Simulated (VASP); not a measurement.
# RbBr in VASP: notebook

The runs below take RbBr through single point, molecular dynamics, with PBE.

All numbers are computed with VASP 6.6.1; they aren't measurements. Logs are shortened: lines on timing, memory, paths and dates and some standing lists are left out, and cuts for length are marked.

### 1 The cell of the first run

The typed cell holds 8 atoms: a = 9.693 Å, b = 9.693 Å, c = 4.847 Å, α = 60.00°, β = 60.00°, γ = 60.00°.

### 2 Single point, PBE

Input file INCAR:

```
  PREC = Accurate
  ENCUT = 400
  EDIFF = 1E-6
  ISMEAR = 0
  SIGMA = 0.01
  LREAL = False
  LASPH = True
  NELM = 120
  ALGO = Normal
  ISIF = 2
  LWAVE = False
  LCHARG = False
  GGA = PE
  NBANDS = 42
  GGA_COMPAT = False
```

Input file KPOINTS:

```
Automatic mesh
0
Gamma
  2 2 2
```

Input file POSCAR:

```
RbBr
1.0
    0.0000000000      6.8540000000      6.8540000000
    6.8540000000      0.0000000000      6.8540000000
    3.4270000000      3.4270000000      0.0000000000
Rb Br
4 4
Direct
   -0.0004066239     -0.0002850890     -0.0011453166
   -0.0016413043      0.5002225708      0.0016759556
    0.5018372483     -0.0014843157      0.0017416107
    0.5003938576      0.5007997520     -0.0002735629
    0.2485926466      0.2504519988      0.5012710826
    0.2504406186      0.7492916545      0.4997137438
    0.7516971112      0.2514388678      0.4960577765
    0.7489956230      0.7495827254      0.5004756347
```

Potentials or basis: VASP PAW PBE potentials, release 64 (Rb_sv, Br).

Started as:

```sh
$ cat potpaw_PBE.64/Rb_sv/POTCAR potpaw_PBE.64/Br/POTCAR > POTCAR
$ mpirun -np 1 vasp_std > vasp.out
```

OUTCAR:

```text
PREC = Accurate
   ENCUT = 400
   EDIFF = 1E-6
   ISMEAR = 0
   LREAL = False
   LASPH = True
   NELM = 120
   ISIF = 2
   GGA = PE

 ion  position               nearest neighbor table
   1  1.000  1.000  0.999-   7 3.42   5 3.43   6 3.43   7 3.43   8 3.43   6 3.44   3 4.82   2 4.84
                             2 4.84   3 4.84   4 4.85   4 4.85   3 4.85   2 4.85   2 4.85   3 4.87
   2  0.998  0.500  0.002-   7 3.40   8 3.42   8 3.43   5 3.43   5 3.43   6 3.43   3 4.82   4 4.83
                             4 4.83   1 4.84   1 4.84   1 4.85   1 4.85   4 4.86   4 4.86   3 4.87
   3  0.502  0.999  0.002-   8 3.40   8 3.42   6 3.43   5 3.44   7 3.45   5 3.45   2 4.82   1 4.82
                             4 4.83   4 4.84   1 4.84   1 4.85   4 4.86   4 4.86   1 4.87   2 4.87
   4  0.500  0.501  1.000-   8 3.41   6 3.42   7 3.42   6 3.43   7 3.44   5 3.44   2 4.83   3 4.83
                             2 4.83   3 4.84   1 4.85   1 4.85   3 4.86   2 4.86   3 4.86   2 4.86
   5  0.249  0.250  0.501-   1 3.43   2 3.43   2 3.43   3 3.44   4 3.44   3 3.45
   6  0.250  0.749  0.500-   4 3.42   4 3.43   1 3.43   3 3.43   2 3.43   1 3.44
   7  0.752  0.251  0.496-   2 3.40   1 3.42   4 3.42   1 3.43   4 3.44   3 3.45
   8  0.749  0.750  0.500-   3 3.40   4 3.41   2 3.42   3 3.42   2 3.43   1 3.43

  LATTYP: Found a base centered orthorhombic cell.
 ALAT       =     9.6930197565
 B/A-ratio  =     1.4142135624
 C/A-ratio  =     0.5000000000

  Lattice vectors:

 A1 = (  -3.4270000000,   3.4270000000,  -6.8540000000)
 A2 = (  -3.4270000000,   3.4270000000,   6.8540000000)
 A3 = (   3.4270000000,   3.4270000000,   0.0000000000)

Analysis of symmetry for initial positions (statically):
=====================================================================
 Subroutine PRICEL returns:
 Original cell was already a primitive cell.

 Routine SETGRP: Setting up the symmetry group for a
 base centered orthorhombic supercell.

 Subroutine GETGRP returns: Found  1 space group operations
 (whereof  1 operations were pure point group operations)
 out of a pool of  8 trial point group operations.

The static configuration has the point symmetry C_1 .

Analysis of symmetry for dynamics (positions and initial velocities):
=====================================================================
 Subroutine PRICEL returns:
 Original cell was already a primitive cell.

 Routine SETGRP: Setting up the symmetry group for a
 base centered orthorhombic supercell.

 Subroutine GETGRP returns: Found  1 space group operations
 (whereof  1 operations were pure point group operations)
 out of a pool of  8 trial point group operations.

The dynamic configuration has the point symmetry C_1 .

 Subroutine INISYM returns: Found  1 space group operations
 (whereof  1 operations are pure point group operations),
 and found     1 'primitive' translations

----------------------------------------------------------------------------------------

                                     Primitive cell

  volume of cell :     321.9825

  direct lattice vectors                    reciprocal lattice vectors
     0.000000000  6.854000000  6.854000000    -0.072950102  0.072950102  0.072950102
     6.854000000  0.000000000  6.854000000     0.072950102 -0.072950102  0.072950102
     3.427000000  3.427000000  0.000000000     0.145900204  0.145900204 -0.145900204

  length of vectors
     9.693019757  9.693019757  4.846509878     0.126353283  0.126353283  0.252706567

  position of ions in fractional coordinates (direct lattice)
     0.999593376  0.999714911  0.998854683
     0.998358696  0.500222571  0.001675956
     0.501837248  0.998515684  0.001741611
     0.500393858  0.500799752  0.999726437
     0.248592647  0.250451999  0.501271083
     0.250440619  0.749291654  0.499713744
     0.751697111  0.251438868  0.496057777
     0.748995623  0.749582725  0.500475635

  ion indices of the primitive-cell ions
   primitive index   ion index
                 1           1
                 2           2
                 3           3
                 4           4
                 5           5
                 6           6
                 7           7
                 8           8

----------------------------------------------------------------------------------------

 KPOINTS: Automatic mesh

Automatic generation of k-mesh.
 Grid dimensions read from file:
 generate k-points for:    2    2    2

 Generating k-lattice:

  Cartesian coordinates                     Fractional coordinates (reciprocal lattice)
    -0.036475051  0.036475051  0.036475051     0.500000000  0.000000000  0.000000000
     0.036475051 -0.036475051  0.036475051     0.000000000  0.500000000  0.000000000
     0.072950102  0.072950102 -0.072950102     0.000000000  0.000000000  0.500000000

  Length of vectors
     0.063176642  0.063176642  0.126353283

  Shift w.r.t. Gamma in fractional coordinates (k-lattice)
     0.000000000  0.000000000  0.000000000

 Subroutine IBZKPT returns following result:
 ===========================================

 Found      8 irreducible k-points:

 Following reciprocal coordinates:
            Coordinates               Weight
  0.000000  0.000000  0.000000      1.000000
  0.500000  0.000000  0.000000      1.000000
  0.000000  0.500000  0.000000      1.000000
  0.500000  0.500000  0.000000      1.000000
  0.000000  0.000000  0.500000      1.000000
  0.500000  0.000000  0.500000      1.000000
  0.000000  0.500000  0.500000      1.000000
  0.500000  0.500000  0.500000      1.000000
   k-points           NKPTS =      8   k-points in BZ     NKDIM =      8   number of bands    NBANDS=     42
   number of dos      NEDOS =    301   number of ions     NIONS =      8
   total plane-waves  NPLWV = 131072
   dimension x,y,z NGX =    64 NGY =   64 NGZ =   32
   dimension x,y,z NGXF=   128 NGYF=  128 NGZF=   64
   ions per type =               4   4
   NGX,Y,Z   is equivalent  to a cutoff of  10.98, 10.98, 10.98 a.u.
   NGXF,Y,Z  is equivalent  to a cutoff of  21.95, 21.95, 21.95 a.u.
 SYSTEM =  unknown system
   PREC   = accura    normal or accurate (medium, high low for compatibility)
   ISTART =      0    job   : 0-new  1-cont  2-samecut
   ICHARG =      2    charge: 1-file 2-atom 10-const
   ISPIN  =      1    spin polarized calculation?
   LNONCOLLINEAR =      F non collinear calculations
   LSORBIT =      F    spin-orbit coupling
   LASPH  =      T    aspherical Exc in radial PAW
   ENCUT  =  400.0 eV  29.40 Ry    5.42 a.u.  15.81 15.81  7.90*2*pi/ulx,y,z
   NELM   =    120;   NELMIN=  2; NELMDL= -5     # of ELM steps
   EDIFF  = 0.1E-05   stopping-criterion for ELM
   LREAL  =      F    real-space projection
   EDIFFG = 0.1E-04   stopping-criterion for IOM
   NSW    =      0    number of steps for IOM
   IBRION =     -1    ionic relax: 0-MD 1-quasi-New 2-CG
   NFREE  =      0    steps in history (QN), initial steepest desc. (CG)
   ISIF   =      2    stress and relaxation
   ISYM   =      2    0-nonsym 1-usesym 2-fastsym
   POTIM  = 0.5000    time-step for ionic-motion
   TEBEG  =    0.0;   TEEND  =   0.0 temperature during run
   PSTRESS=    0.0 pullay stress
   NELECT =      64.0000    total number of electrons
   NUPDOWN=      -1.0000    fix difference up-down
   EMIN   =  10.00;   EMAX   =-10.00  energy-range for DOS
   EFERMI =   0.00;   METHOD = LEGACY
   ISMEAR =     0;   SIGMA  =   0.01  broadening in eV -4-tet -1-fermi 0-gaus
   EFERMI_NEDOS =   21; number of points for ismear=-14 and -15
   IALGO  =     38    algorithm
   IMIX   =      4    mixing-type and parameters
     AMIX     =   0.40;   BMIX     =  1.00
     AMIX_MAG =   1.60;   BMIX_MAG =  1.00
  volume/ion in A,a.u.               =      40.25       271.61
  Fermi-wavevector in a.u.,A,eV,Ry     =   0.955412  1.805467 12.419564  0.912812
  Thomas-Fermi vector in A             =   2.084247
   LORBIT       =      0    0 simple, 1 ext, 2 COOP (PROOUT), +10 PAW based schemes
   GGA     = PE    functional components
   LHFCALC =     F    Hartree Fock is set to
   AEXX    =    0.0000 exact exchange contribution
   IVDW    =     0    specifies the selected vdW correction
   LEPSILON=     F    determine dielectric tensor
   LRPA    =     F    only Hartree local field effects (RPA)
 non-spin polarized calculation
 Gauss-broadening in eV      SIGMA  =   0.01
  energy-cutoff  :      400.00
  volume of cell :      321.98
 maximum number of plane-waves:      5878
 NGX is ok and might be reduce to    64
   NGX = 31   NGY = 31   NGZ = 15

 number of electron      63.9999998 magnetization

 Free energy of the ion-electron system (eV)
  ---------------------------------------------------
  ext. energy  EPLUGINS =         0.00000000
  ---------------------------------------------------
  free energy    TOTEN  =       -24.35130922 eV

  energy without entropy =      -24.35130922  energy(sigma->0) =      -24.35130922

 E-fermi :  -1.6787     XC(G=0):  -7.2304

 val. band max:       -1.7411831390   @ k =   0.0000   0.0000   0.0000
 cond. band min:       2.6145179539   @ k =   0.0000   0.0000   0.0000
 fundamental gap:      4.3557010930
 Fermi energy:        -1.6786940379

 k-point     1 :       0.0000    0.0000    0.0000
  band No.  band energies     occupation
      1     -26.1791      2.00000
      2     -26.1663      2.00000
      3     -26.1573      2.00000
      4     -26.1452      2.00000
      5     -13.9767      2.00000
      6     -13.9665      2.00000
[... 34 lines left out ...]
     41       5.9691      0.00000
     42       5.9698      0.00000

 k-point     2 :       0.5000    0.0000    0.0000
  band No.  band energies     occupation
      1     -26.1779      2.00000
      2     -26.1670      2.00000
      3     -26.1570      2.00000
      4     -26.1459      2.00000
      5     -13.9653      2.00000
      6     -13.9320      2.00000
[... 34 lines left out ...]
     41       6.2415      0.00000
     42       6.2676      0.00000

 k-point     3 :       0.0000    0.5000    0.0000
  band No.  band energies     occupation
      1     -26.1783      2.00000
      2     -26.1658      2.00000
      3     -26.1582      2.00000
      4     -26.1455      2.00000
      5     -13.9638      2.00000
      6     -13.9421      2.00000
[... 34 lines left out ...]
     41       6.2464      0.00000
     42       6.2620      0.00000

 k-point     4 :       0.5000    0.5000    0.0000
  band No.  band energies     occupation
      1     -26.1776      2.00000
      2     -26.1669      2.00000
      3     -26.1572      2.00000
      4     -26.1463      2.00000
      5     -13.9604      2.00000
      6     -13.9409      2.00000
[... 34 lines left out ...]
     41       6.8568      0.00000
     42       6.8773      0.00000

 k-point     5 :       0.0000    0.0000    0.5000
  band No.  band energies     occupation
      1     -26.1745      2.00000
      2     -26.1638      2.00000
      3     -26.1542      2.00000
      4     -26.1432      2.00000
      5     -13.9737      2.00000
      6     -13.9663      2.00000
[... 34 lines left out ...]
     41       7.4527      0.00000
     42       7.4637      0.00000

 k-point     6 :       0.5000    0.0000    0.5000
  band No.  band energies     occupation
      1     -26.1745      2.00000
      2     -26.1636      2.00000
      3     -26.1544      2.00000
      4     -26.1433      2.00000
      5     -13.9469      2.00000
      6     -13.9244      2.00000
[... 34 lines left out ...]
     41       7.2411      0.00000
     42       7.2492      0.00000

 k-point     7 :       0.0000    0.5000    0.5000
  band No.  band energies     occupation
      1     -26.1745      2.00000
      2     -26.1636      2.00000
      3     -26.1544      2.00000
      4     -26.1433      2.00000
      5     -13.9469      2.00000
      6     -13.9244      2.00000
[... 34 lines left out ...]
     41       7.2401      0.00000
     42       7.2468      0.00000

 k-point     8 :       0.5000    0.5000    0.5000
  band No.  band energies     occupation
      1     -26.1746      2.00000
      2     -26.1638      2.00000
      3     -26.1542      2.00000
      4     -26.1432      2.00000
      5     -13.9531      2.00000
      6     -13.9395      2.00000
[... 34 lines left out ...]
     41       6.5139      0.00000
     42       6.5553      0.00000

------------------------ aborting loop because EDIFF is reached ----------------------------------------

  FORCE on cell =-STRESS in cart. coord.  units (eV):
  Direction    XX          YY          ZZ          XY          YZ          ZX
  --------------------------------------------------------------------------------------
  -------------------------------------------------------------------------------------
  Total        2.1260265      2.1303735      1.9908923      0.2246504     -0.0003535      0.0002508
  in kB       10.5790570     10.6006877      9.9066326      1.1178548     -0.0017588      0.0012478
  external PRESSURE =      10.3621258 kB  Pullay stress =       0.0000000 kB

 VOLUME and BASIS-vectors are now :
 -----------------------------------------------------------------------------
  energy-cutoff  :      400.00
  volume of cell :      321.98
      direct lattice vectors                 reciprocal lattice vectors
     0.000000000  6.854000000  6.854000000    -0.072950102  0.072950102  0.072950102
     6.854000000  0.000000000  6.854000000     0.072950102 -0.072950102  0.072950102
     3.427000000  3.427000000  0.000000000     0.145900204  0.145900204 -0.145900204

 POSITION                                       TOTAL-FORCE (eV/Angst)
 -----------------------------------------------------------------------------------
     10.27512     10.27429     13.70326         0.000029      0.012376      0.009066
      3.43427      6.84849     10.27128        -0.018703      0.012879      0.028818
      6.84980      3.44556     10.28342         0.021025     -0.044267      0.005177
      6.85854      6.85576      6.86218        -0.009065     -0.004197     -0.033210
      3.43445      3.42171      3.42045        -0.014002      0.019240      0.013278
      6.84816      3.42904      6.85216         0.009073     -0.007657      0.000501
      3.42335      6.85212      6.87549         0.002559      0.001017     -0.045312
      6.85277      6.84875     10.27126         0.009085      0.010610      0.021682
 -----------------------------------------------------------------------------------
    total drift:                               -0.000018     -0.000015      0.000069

  FREE ENERGIE OF THE ION-ELECTRON SYSTEM (eV)
  ---------------------------------------------------
  free  energy   TOTEN  =       -24.3513092193 eV

  energy  without entropy=      -24.3513092193  energy(sigma->0) =      -24.35130922
```

Wall time 1.8 min (1 thread of AMD EPYC 7R13 (Zen 3), shared host); peak memory 0.31 GiB.

What came out:

- Free energy: -24.3513 eV
- Pressure: 1.0 GPa
- Largest force: 0.049 eV/Å
- Band gap on the k mesh: 4.36 eV

Forces on the atoms (eV/Å):
```
Rb   0.000  0.012  0.009
Rb  -0.019  0.013  0.029
Rb   0.021 -0.044  0.005
Rb  -0.009 -0.004 -0.033
Br  -0.014  0.019  0.013
Br   0.009 -0.008  0.001
Br   0.003  0.001 -0.045
Br   0.009  0.011  0.022
```

Levels at points of the mesh, in eV from the valence-band top:
```
           k point  band 28  band 29  band 30  band 31  band 32  band 33  band 34  band 35  band 36  band 37
(0.00, 0.00, 0.00)    -0.16    -0.16     0.00     0.00     0.00     4.36     5.60     6.81     6.81     7.12
(0.50, 0.00, 0.00)    -0.25    -0.21    -0.20    -0.17    -0.17     5.62     5.63     6.44     6.47     7.13
(0.00, 0.50, 0.00)    -0.25    -0.20    -0.20    -0.18    -0.17     5.62     5.63     6.44     6.46     7.13
(0.50, 0.50, 0.00)    -0.25    -0.10    -0.10    -0.10    -0.10     5.71     5.71     6.23     6.24     6.74
(0.00, 0.00, 0.50)    -0.36    -0.16    -0.16    -0.16    -0.16     5.60     5.60     6.81     6.81     7.12
(0.50, 0.00, 0.50)    -0.33    -0.28    -0.27    -0.25    -0.24     6.42     6.43     6.46     6.47     7.30
(0.00, 0.50, 0.50)    -0.33    -0.28    -0.27    -0.25    -0.24     6.43     6.44     6.45     6.46     7.30
(0.50, 0.50, 0.50)    -0.35    -0.34    -0.32    -0.25    -0.25     6.74     6.74     7.06     7.07     7.08
```

Caveat: the k points lie up to 0.65 Å⁻¹ apart.

### 3 Single point, PBE

Input file INCAR:

```
ALGO = Normal
EDIFF = 1E-6
ENCUT = 400
GGA = PE
GGA_COMPAT = False
ISIF = 2
ISMEAR = 0
LASPH = True
LCHARG = True
LELF = True
LREAL = False
LVHAR = True
LWAVE = False
NBANDS = 42
NELM = 120
PREC = Accurate
SIGMA = 0.01
```

Input file KPOINTS:

```
k-points
0
Gamma
  2 2 2
```

Input file POSCAR:

```
RbBr
1.0
    0.0000000000      6.8540000000      6.8540000000
    6.8540000000      0.0000000000      6.8540000000
    3.4270000000      3.4270000000      0.0000000000
Rb Br
4 4
Direct
   -0.0007980012     -0.0004621389     -0.0025805369
   -0.0029296761      0.5001984243      0.0028044937
    0.5039512693     -0.0032470090      0.0032620368
    0.5005299095      0.5018292968     -0.0001254742
    0.2476572075      0.2509554275      0.5021049022
    0.2509285819      0.7486914940      0.4994188795
    0.7531615845      0.2526019113      0.4931151153
    0.7482584622      0.7492015611      0.4992531369
```

Potentials or basis: VASP PAW PBE potentials, release 64 (Rb_sv, Br).

Started as:

```sh
$ cat potpaw_PBE.64/Rb_sv/POTCAR potpaw_PBE.64/Br/POTCAR > POTCAR
$ mpirun -np 1 vasp_std > vasp.out
```

It took 1.8 min on 1 thread of AMD EPYC 7R13 (Zen 3), shared host; peak memory 0.31 GiB.

The run converged. Its results:

```
Free energy            : -24.3464 eV
Pressure               : 1.0 GPa
Largest force          : 0.102 eV/Å
Band gap on the k mesh : 4.35 eV
```

Forces in eV/Å, atoms in the order of the input:
```
Rb   0.002  0.026  0.020
Rb  -0.036  0.023  0.057
Rb   0.041 -0.093  0.010
Rb  -0.022 -0.006 -0.063
Br  -0.029  0.035  0.021
Br   0.019 -0.016  0.000
Br   0.004 -0.001 -0.085
Br   0.022  0.032  0.041
```

Stress tensor (GPa, compression positive):
```
1.06 0.11 0.00
0.11 1.07 0.00
0.00 0.00 1.00
```

Levels at points of the mesh, in eV from the valence-band top:
| k point | band 30 | band 31 | band 32 | band 33 | band 34 | band 35 |
| --- | --- | --- | --- | --- | --- | --- |
| (0.00, 0.00, 0.00) | 0.00 | 0.00 | 0.00 | 4.35 | 5.60 | 6.80 |
| (0.50, 0.00, 0.00) | -0.22 | -0.16 | -0.15 | 5.61 | 5.63 | 6.42 |
| (0.00, 0.50, 0.00) | -0.20 | -0.17 | -0.15 | 5.61 | 5.63 | 6.43 |
| (0.50, 0.50, 0.00) | -0.11 | -0.10 | -0.09 | 5.71 | 5.71 | 6.22 |
| (0.00, 0.00, 0.50) | -0.16 | -0.16 | -0.16 | 5.60 | 5.60 | 6.80 |
| (0.50, 0.00, 0.50) | -0.29 | -0.24 | -0.22 | 6.40 | 6.42 | 6.46 |
| (0.00, 0.50, 0.50) | -0.27 | -0.25 | -0.23 | 6.40 | 6.43 | 6.45 |
| (0.50, 0.50, 0.50) | -0.31 | -0.26 | -0.25 | 6.73 | 6.73 | 7.04 |

Caveat: the k points lie up to 0.65 Å⁻¹ apart.

(Continued in part 2 of 2.)
